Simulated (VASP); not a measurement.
# BePd (Pm-3m) in VASP: further runs

BePd is run at these levels: r2SCAN; tasks: single point.

Program: VASP 6.6.1. These are calculated values, not measurements. Logs are shortened: lines on timing, memory, paths and dates and some standing lists are left out, and cuts for length are marked.

## (1) The cell of the first run

The structure is cubic, space group Pm-3m (No. 221). The conventional cell has a = 2.776 Å, b = 2.776 Å, c = 2.776 Å, α = 90.00°, β = 90.00°, γ = 90.00°. Within 3.2 Å of Be (site symmetry m-3m) lie 8 Pd at 2.40 Å and 6 Be at 2.78 Å. Within 3.2 Å of Pd (site symmetry m-3m) lie 8 Be at 2.40 Å and 6 Pd at 2.78 Å.

## (2) Single point, r2SCAN

File POSCAR:

```
BePd
1.0
    2.7758622400      0.0000000000      0.0000000000
    0.0000000000      2.7758622400      0.0000000000
    0.0000000000      0.0000000000      2.7758622400
Be Pd
1 1
Direct
    0.0000000000      0.0000000000      0.0000000000
    0.5000000000      0.5000000000      0.5000000000
```

File INCAR.step1:

```
SYSTEM = BePd
  PREC = Accurate
  ENCUT = 520
  ISMEAR = -1
  SIGMA = 0.1
  LREAL = .FALSE.
  LASPH = .TRUE.
  NELM = 60
  NBANDS = 13
  GGA = PE
  ALGO = Normal
  EDIFF = 1E-4
  LWAVE = .TRUE.
  LCHARG = .FALSE.
```

File INCAR.step2:

```
SYSTEM = BePd
  PREC = Accurate
  ENCUT = 520
  EDIFF = 1E-6
  ISMEAR = -1
  SIGMA = 0.1
  LREAL = .FALSE.
  LASPH = .TRUE.
  NELM = 60
  ALGO = Normal
  ISIF = 2
  LWAVE = .FALSE.
  LCHARG = .FALSE.
  METAGGA = R2SCAN
  LMIXTAU = .TRUE.
  NBANDS = 13
  ISTART = 1
```

File KPOINTS:

```
Automatic mesh
0
G
  12 12 12
  0 0 0
```

Potentials or basis: VASP PAW PBE potentials, release 64 (Be, Pd).

On the command line:

```sh
cat potpaw_PBE.64/Be/POTCAR potpaw_PBE.64/Pd/POTCAR > POTCAR
cp INCAR.step1 INCAR
mpirun -np 1 vasp_std > vasp.out
cp INCAR.step2 INCAR
mpirun -np 1 vasp_std > vasp.out
```

OUTCAR:

```text
SYSTEM = BePd
   PREC = Accurate
   ENCUT = 520
   EDIFF = 1E-6
   ISMEAR = -1
   LREAL = .FALSE.
   LASPH = .TRUE.
   NELM = 60
   ISIF = 2
   METAGGA = R2SCAN
   ISTART = 1

 ion  position               nearest neighbor table
   1  0.000  0.000  0.000-   2 2.40   2 2.40   2 2.40   2 2.40   2 2.40   2 2.40   2 2.40   2 2.40

   2  0.500  0.500  0.500-   1 2.40   1 2.40   1 2.40   1 2.40   1 2.40   1 2.40   1 2.40   1 2.40

  LATTYP: Found a simple cubic cell.
 ALAT       =     2.7758622400

  Lattice vectors:

 A1 = (   2.7758622400,   0.0000000000,   0.0000000000)
 A2 = (   0.0000000000,   2.7758622400,   0.0000000000)
 A3 = (   0.0000000000,   0.0000000000,   2.7758622400)

Analysis of symmetry for initial positions (statically):
=====================================================================
 Subroutine PRICEL returns:
 Original cell was already a primitive cell.

 Routine SETGRP: Setting up the symmetry group for a
 simple cubic supercell.

 Subroutine GETGRP returns: Found 48 space group operations
 (whereof 48 operations were pure point group operations)
 out of a pool of 48 trial point group operations.

The static configuration has the point symmetry O_h .

Analysis of symmetry for dynamics (positions and initial velocities):
=====================================================================
 Subroutine PRICEL returns:
 Original cell was already a primitive cell.

 Routine SETGRP: Setting up the symmetry group for a
 simple cubic supercell.

 Subroutine GETGRP returns: Found 48 space group operations
 (whereof 48 operations were pure point group operations)
 out of a pool of 48 trial point group operations.

The dynamic configuration has the point symmetry O_h .

 Subroutine INISYM returns: Found 48 space group operations
 (whereof 48 operations are pure point group operations),
 and found     1 'primitive' translations

----------------------------------------------------------------------------------------

                                     Primitive cell

  volume of cell :      21.3892

  direct lattice vectors                    reciprocal lattice vectors
     2.775862240  0.000000000  0.000000000     0.360248425  0.000000000  0.000000000
     0.000000000  2.775862240  0.000000000     0.000000000  0.360248425  0.000000000
     0.000000000  0.000000000  2.775862240     0.000000000  0.000000000  0.360248425

  length of vectors
     2.775862240  2.775862240  2.775862240     0.360248425  0.360248425  0.360248425

  position of ions in fractional coordinates (direct lattice)
     0.000000000  0.000000000  0.000000000
     0.500000000  0.500000000  0.500000000

  ion indices of the primitive-cell ions
   primitive index   ion index
                 1           1
                 2           2

----------------------------------------------------------------------------------------

 KPOINTS: Automatic mesh

Automatic generation of k-mesh.
 Grid dimensions read from file:
 generate k-points for:   12   12   12

 Generating k-lattice:

  Cartesian coordinates                     Fractional coordinates (reciprocal lattice)
     0.030020702  0.000000000  0.000000000     0.083333333  0.000000000  0.000000000
     0.000000000  0.030020702  0.000000000     0.000000000  0.083333333  0.000000000
     0.000000000  0.000000000  0.030020702     0.000000000  0.000000000  0.083333333

  Length of vectors
     0.030020702  0.030020702  0.030020702

  Shift w.r.t. Gamma in fractional coordinates (k-lattice)
     0.000000000  0.000000000  0.000000000

 Subroutine IBZKPT returns following result:
 ===========================================

 Found     84 irreducible k-points:

 Following reciprocal coordinates:
            Coordinates               Weight
  0.000000  0.000000  0.000000      1.000000
  0.083333  0.000000  0.000000      6.000000
  0.166667  0.000000  0.000000      6.000000
  0.250000  0.000000  0.000000      6.000000
  0.333333  0.000000  0.000000      6.000000
  0.416667  0.000000  0.000000      6.000000
[... 16 lines left out ...]
  0.333333  0.333333  0.000000     12.000000
  0.416667  0.333333  0.000000     24.000000
 [... further k-points ...]
   k-points           NKPTS =     84   k-points in BZ     NKDIM =     84   number of bands    NBANDS=     13
   number of dos      NEDOS =    301   number of ions     NIONS =      2
   total plane-waves  NPLWV =  13824
   dimension x,y,z NGX =    24 NGY =   24 NGZ =   24
   dimension x,y,z NGXF=    48 NGYF=   48 NGZF=   48
   ions per type =               1   1
   NGX,Y,Z   is equivalent  to a cutoff of  14.37, 14.37, 14.37 a.u.
   NGXF,Y,Z  is equivalent  to a cutoff of  28.75, 28.75, 28.75 a.u.
 SYSTEM =  BePd
   PREC   = accura    normal or accurate (medium, high low for compatibility)
   ISTART =      1    job   : 0-new  1-cont  2-samecut
   ICHARG =      0    charge: 1-file 2-atom 10-const
   ISPIN  =      1    spin polarized calculation?
   LNONCOLLINEAR =      F non collinear calculations
   LSORBIT =      F    spin-orbit coupling
   LASPH  =      T    aspherical Exc in radial PAW
   ENCUT  =  520.0 eV  38.22 Ry    6.18 a.u.   5.16  5.16  5.16*2*pi/ulx,y,z
   NELM   =     60;   NELMIN=  2; NELMDL=  0     # of ELM steps
   EDIFF  = 0.1E-05   stopping-criterion for ELM
   LREAL  =      F    real-space projection
   EDIFFG = 0.1E-04   stopping-criterion for IOM
   NSW    =      0    number of steps for IOM
   IBRION =     -1    ionic relax: 0-MD 1-quasi-New 2-CG
   NFREE  =      0    steps in history (QN), initial steepest desc. (CG)
   ISIF   =      2    stress and relaxation
   ISYM   =      2    0-nonsym 1-usesym 2-fastsym
   POTIM  = 0.5000    time-step for ionic-motion
   TEBEG  =    0.0;   TEEND  =   0.0 temperature during run
   PSTRESS=    0.0 pullay stress
   NELECT =      12.0000    total number of electrons
   NUPDOWN=      -1.0000    fix difference up-down
   EMIN   =  10.00;   EMAX   =-10.00  energy-range for DOS
   EFERMI =   0.00;   METHOD = LEGACY
   ISMEAR =    -1;   SIGMA  =   0.10  broadening in eV -4-tet -1-fermi 0-gaus
   EFERMI_NEDOS =   21; number of points for ismear=-14 and -15
   IALGO  =     38    algorithm
   IMIX   =      4    mixing-type and parameters
     AMIX     =   0.40;   BMIX     =  1.00
     AMIX_MAG =   1.60;   BMIX_MAG =  1.00
  volume/ion in A,a.u.               =      10.69        72.17
  Fermi-wavevector in a.u.,A,eV,Ry     =   1.350218  2.551543 24.804640  1.823090
  Thomas-Fermi vector in A             =   2.477741
   LORBIT       =      0    0 simple, 1 ext, 2 COOP (PROOUT), +10 PAW based schemes
   METAGGA = R2SCAN    functional components
   LHFCALC =     F    Hartree Fock is set to
   AEXX    =    0.0000 exact exchange contribution
   IVDW    =     0    specifies the selected vdW correction
   LEPSILON=     F    determine dielectric tensor
   LRPA    =     F    only Hartree local field effects (RPA)
 non-spin polarized calculation
  energy-cutoff  :      520.00
  volume of cell :       21.39
 maximum number of plane-waves:       592
 NGX is ok and might be reduce to    24
   NGX = 11   NGY = 11   NGZ = 11

 number of electron      12.0000004 magnetization

 Free energy of the ion-electron system (eV)
  ---------------------------------------------------
  ext. energy  EPLUGINS =         0.00000000
  ---------------------------------------------------
  free energy    TOTEN  =       -28.44532253 eV

  energy without entropy =      -28.42136736  energy(sigma->0) =      -28.43334495

 E-fermi :  10.4495     XC(G=0): -13.6916

 val. band max:       10.4210087604   @ k =   0.5000   0.5000   0.1667
 cond. band min:      10.4540828008   @ k =   0.5000   0.1667   0.0833
 fundamental gap:      0.0330740404
 Fermi energy:        10.4495495296

 k-point     1 :       0.0000    0.0000    0.0000
  band No.  band energies     occupation
      1      -0.1351      2.00000
      2       4.2884      2.00000
      3       4.2884      2.00000
      4       7.8725      2.00000
      5       7.8725      2.00000
      6       7.8725      2.00000
      7      16.3806      0.00000
      8      16.3806      0.00000
      9      16.3806      0.00000
     10      25.5176      0.00000
     11      25.5176      0.00000
     12      29.1031      0.00000
     13      31.3413      0.00000

 k-point     2 :       0.0833    0.0000    0.0000
  band No.  band energies     occupation
      1       0.0107      2.00000
      2       4.3233      2.00000
      3       4.3645      2.00000
      4       7.7268      2.00000
      5       7.7268      2.00000
      6       7.8830      2.00000
      7      15.8031      0.00000
      8      16.6600      0.00000
      9      16.6600      0.00000
     10      25.2656      0.00000
     11      26.0800      0.00000
     12      29.1979      0.00000
     13      31.3460      0.00000

 k-point     3 :       0.1667    0.0000    0.0000
  band No.  band energies     occupation
      1       0.4289      2.00000
      2       4.4203      2.00000
      3       4.5750      2.00000
      4       7.3605      2.00000
      5       7.3605      2.00000
      6       7.9119      2.00000
      7      14.4811      0.00000
      8      17.4282      0.00000
      9      17.4282      0.00000
     10      24.6115      0.00000
     11      27.0144      0.00000
     12      29.7046      0.00000
     13      31.3836      0.00000
[... 305 lines left out ...]
 k-point    23 :       0.3333    0.3333    0.0000
  band No.  band energies     occupation
      1       3.1345      2.00000
      2       4.4557      2.00000
      3       6.3580      2.00000
      4       6.6673      2.00000
      5       6.7931      2.00000
      6       7.0113      2.00000
      7      11.4943      0.00006
      8      16.5964      0.00000
      9      20.4233      0.00000
     10      20.5540      0.00000
     11      27.2728      0.00000
     12      29.3082      0.00000
     13      30.5740      0.00000

 k-point    24 :       0.4167    0.3333    0.0000
  band No.  band energies     occupation
      1       3.2278      2.00000
      2       4.5515      2.00000
      3       6.5275      2.00000
      4       6.6595      2.00000
      5       7.0099      2.00000
      6       7.4531      2.00000
      7      10.6307      0.28080
      8      17.0005      0.00000
      9      19.0661      0.00000
     10      20.6093      0.00000
     11      27.1233      0.00000
     12      28.8512      0.00000
     13      30.9338      0.00000

 [... further k-points ...]

------------------------ aborting loop because EDIFF is reached ----------------------------------------

  FORCE on cell =-STRESS in cart. coord.  units (eV):
  Direction    XX          YY          ZZ          XY          YZ          ZX
  --------------------------------------------------------------------------------------
  -------------------------------------------------------------------------------------
  Total        1.1711207      1.1711207      1.1711207      0.0000000      0.0000000     -0.0000000
  in kB       87.7240171     87.7240171     87.7240171      0.0000000      0.0000000     -0.0000000
  external PRESSURE =      87.7240171 kB  Pullay stress =       0.0000000 kB

 VOLUME and BASIS-vectors are now :
 -----------------------------------------------------------------------------
  energy-cutoff  :      520.00
  volume of cell :       21.39
      direct lattice vectors                 reciprocal lattice vectors
     2.775862240  0.000000000  0.000000000     0.360248425  0.000000000  0.000000000
     0.000000000  2.775862240  0.000000000     0.000000000  0.360248425  0.000000000
     0.000000000  0.000000000  2.775862240     0.000000000  0.000000000  0.360248425

 POSITION                                       TOTAL-FORCE (eV/Angst)
 -----------------------------------------------------------------------------------
      0.00000      0.00000      0.00000         0.000000      0.000000      0.000000
      1.38793      1.38793      1.38793         0.000000      0.000000      0.000000
 -----------------------------------------------------------------------------------
    total drift:                                0.000000     -0.000000     -0.000000

  FREE ENERGIE OF THE ION-ELECTRON SYSTEM (eV)
  ---------------------------------------------------
  free  energy   TOTEN  =       -28.4453225307 eV

  energy  without entropy=      -28.4213673650  energy(sigma->0) =      -28.43334495
```

Run time: 24 s. Hardware: 1 thread of Intel Xeon 6975P-C (Granite Rapids), shared host; peak memory 0.16 GiB.

What came out:

```yaml
Free_energy: -28.4453 eV
Pressure: 8.8 GPa
Band_gap_on_the_k_mesh: zero (bands 6 and 7 overlap by 6.70 eV)
```

Levels at points of the mesh, in eV from the Fermi level:
```tsv
k point	band 2	band 3	band 4	band 5	band 6	band 7	band 8	band 9	band 10	band 11
(0.00, 0.00, 0.00)	-6.16	-6.16	-2.58	-2.58	-2.58	5.93	5.93	5.93	15.07	15.07
(0.50, 0.00, 0.00)	-5.60	-5.21	-4.28	-4.28	-2.42	0.02	11.35	11.35	11.85	15.73
(0.50, 0.50, 0.00)	-5.33	-3.71	-3.71	-2.11	-2.11	-1.40	6.06	6.63	9.77	17.08
(0.50, 0.50, 0.50)	-7.10	-7.10	-1.32	-1.32	5.30	6.03	6.03	6.03	7.31	7.31
```

Caveat: the cell stands under pressure; the PAW data sets were made with another functional, which shifts forces and pressure a little.

## (3) Single point, r2SCAN

This run uses another cell than the first one, of 10.92 Å³/atom.

File POSCAR:

```
BePd
1.0
    2.7950067200      0.0000000000      0.0000000000
    0.0000000000      2.7950067200      0.0000000000
    0.0000000000      0.0000000000      2.7950067200
Be Pd
1 1
Direct
    0.0000000000      0.0000000000      0.0000000000
    0.5000000000      0.5000000000      0.5000000000
```

File INCAR.step1:

```
SYSTEM = BePd
PREC = Accurate ; ENCUT = 520
ISMEAR = -1 ; SIGMA = 0.1
LREAL = .FALSE. ; LASPH = .TRUE.
NELM = 100 ; NBANDS = 13
GGA = PE ; ALGO = Normal
EDIFF = 1E-4 ; LWAVE = .TRUE.
LCHARG = .FALSE.
```

File INCAR.step2:

```
SYSTEM = BePd
PREC = Accurate ; ENCUT = 520
EDIFF = 1E-6 ; ISMEAR = -1
SIGMA = 0.1 ; LREAL = .FALSE.
LASPH = .TRUE. ; NELM = 100
ALGO = Normal ; ISIF = 2
LWAVE = .FALSE. ; LCHARG = .FALSE.
METAGGA = R2SCAN ; LMIXTAU = .TRUE.
NBANDS = 13 ; ISTART = 1
```

KPOINTS is that of step 2.

Potentials or basis: VASP PAW PBE potentials, release 64 (Be, Pd).

On the command line:

```sh
cat potpaw_PBE.64/Be/POTCAR potpaw_PBE.64/Pd/POTCAR > POTCAR
cp INCAR.step1 INCAR
mpirun -np 1 vasp_std > vasp.out
cp INCAR.step2 INCAR
mpirun -np 1 vasp_std > vasp.out
```

It took 23 s on 1 thread of Intel Xeon 6975P-C (Granite Rapids), shared host; peak memory 0.16 GiB.

Results (log left out):

```
Free energy            : -28.4635 eV
Pressure               : 4.3 GPa
Band gap on the k mesh : zero (bands 6 and 7 overlap by 6.60 eV)
```

Levels at points of the mesh, in eV from the Fermi level:
| k point | band 3 | band 4 | band 5 | band 6 | band 7 | band 8 | band 9 | band 10 |
| --- | --- | --- | --- | --- | --- | --- | --- | --- |
| (0.00, 0.00, 0.00) | -5.99 | -2.53 | -2.53 | -2.53 | 5.90 | 5.90 | 5.90 | 14.91 |
| (0.50, 0.00, 0.00) | -5.13 | -4.18 | -4.18 | -2.37 | 0.00 | 11.20 | 11.20 | 11.85 |
| (0.50, 0.50, 0.00) | -3.62 | -3.62 | -2.03 | -2.03 | -1.38 | 5.93 | 6.46 | 9.70 |
| (0.50, 0.50, 0.50) | -6.92 | -1.31 | -1.31 | 5.21 | 5.97 | 5.97 | 5.97 | 7.20 |

Caveat: the cell stands under pressure; the PAW data sets were made with another functional, which shifts forces and pressure a little.

(Part 1 of 2 ends here.)
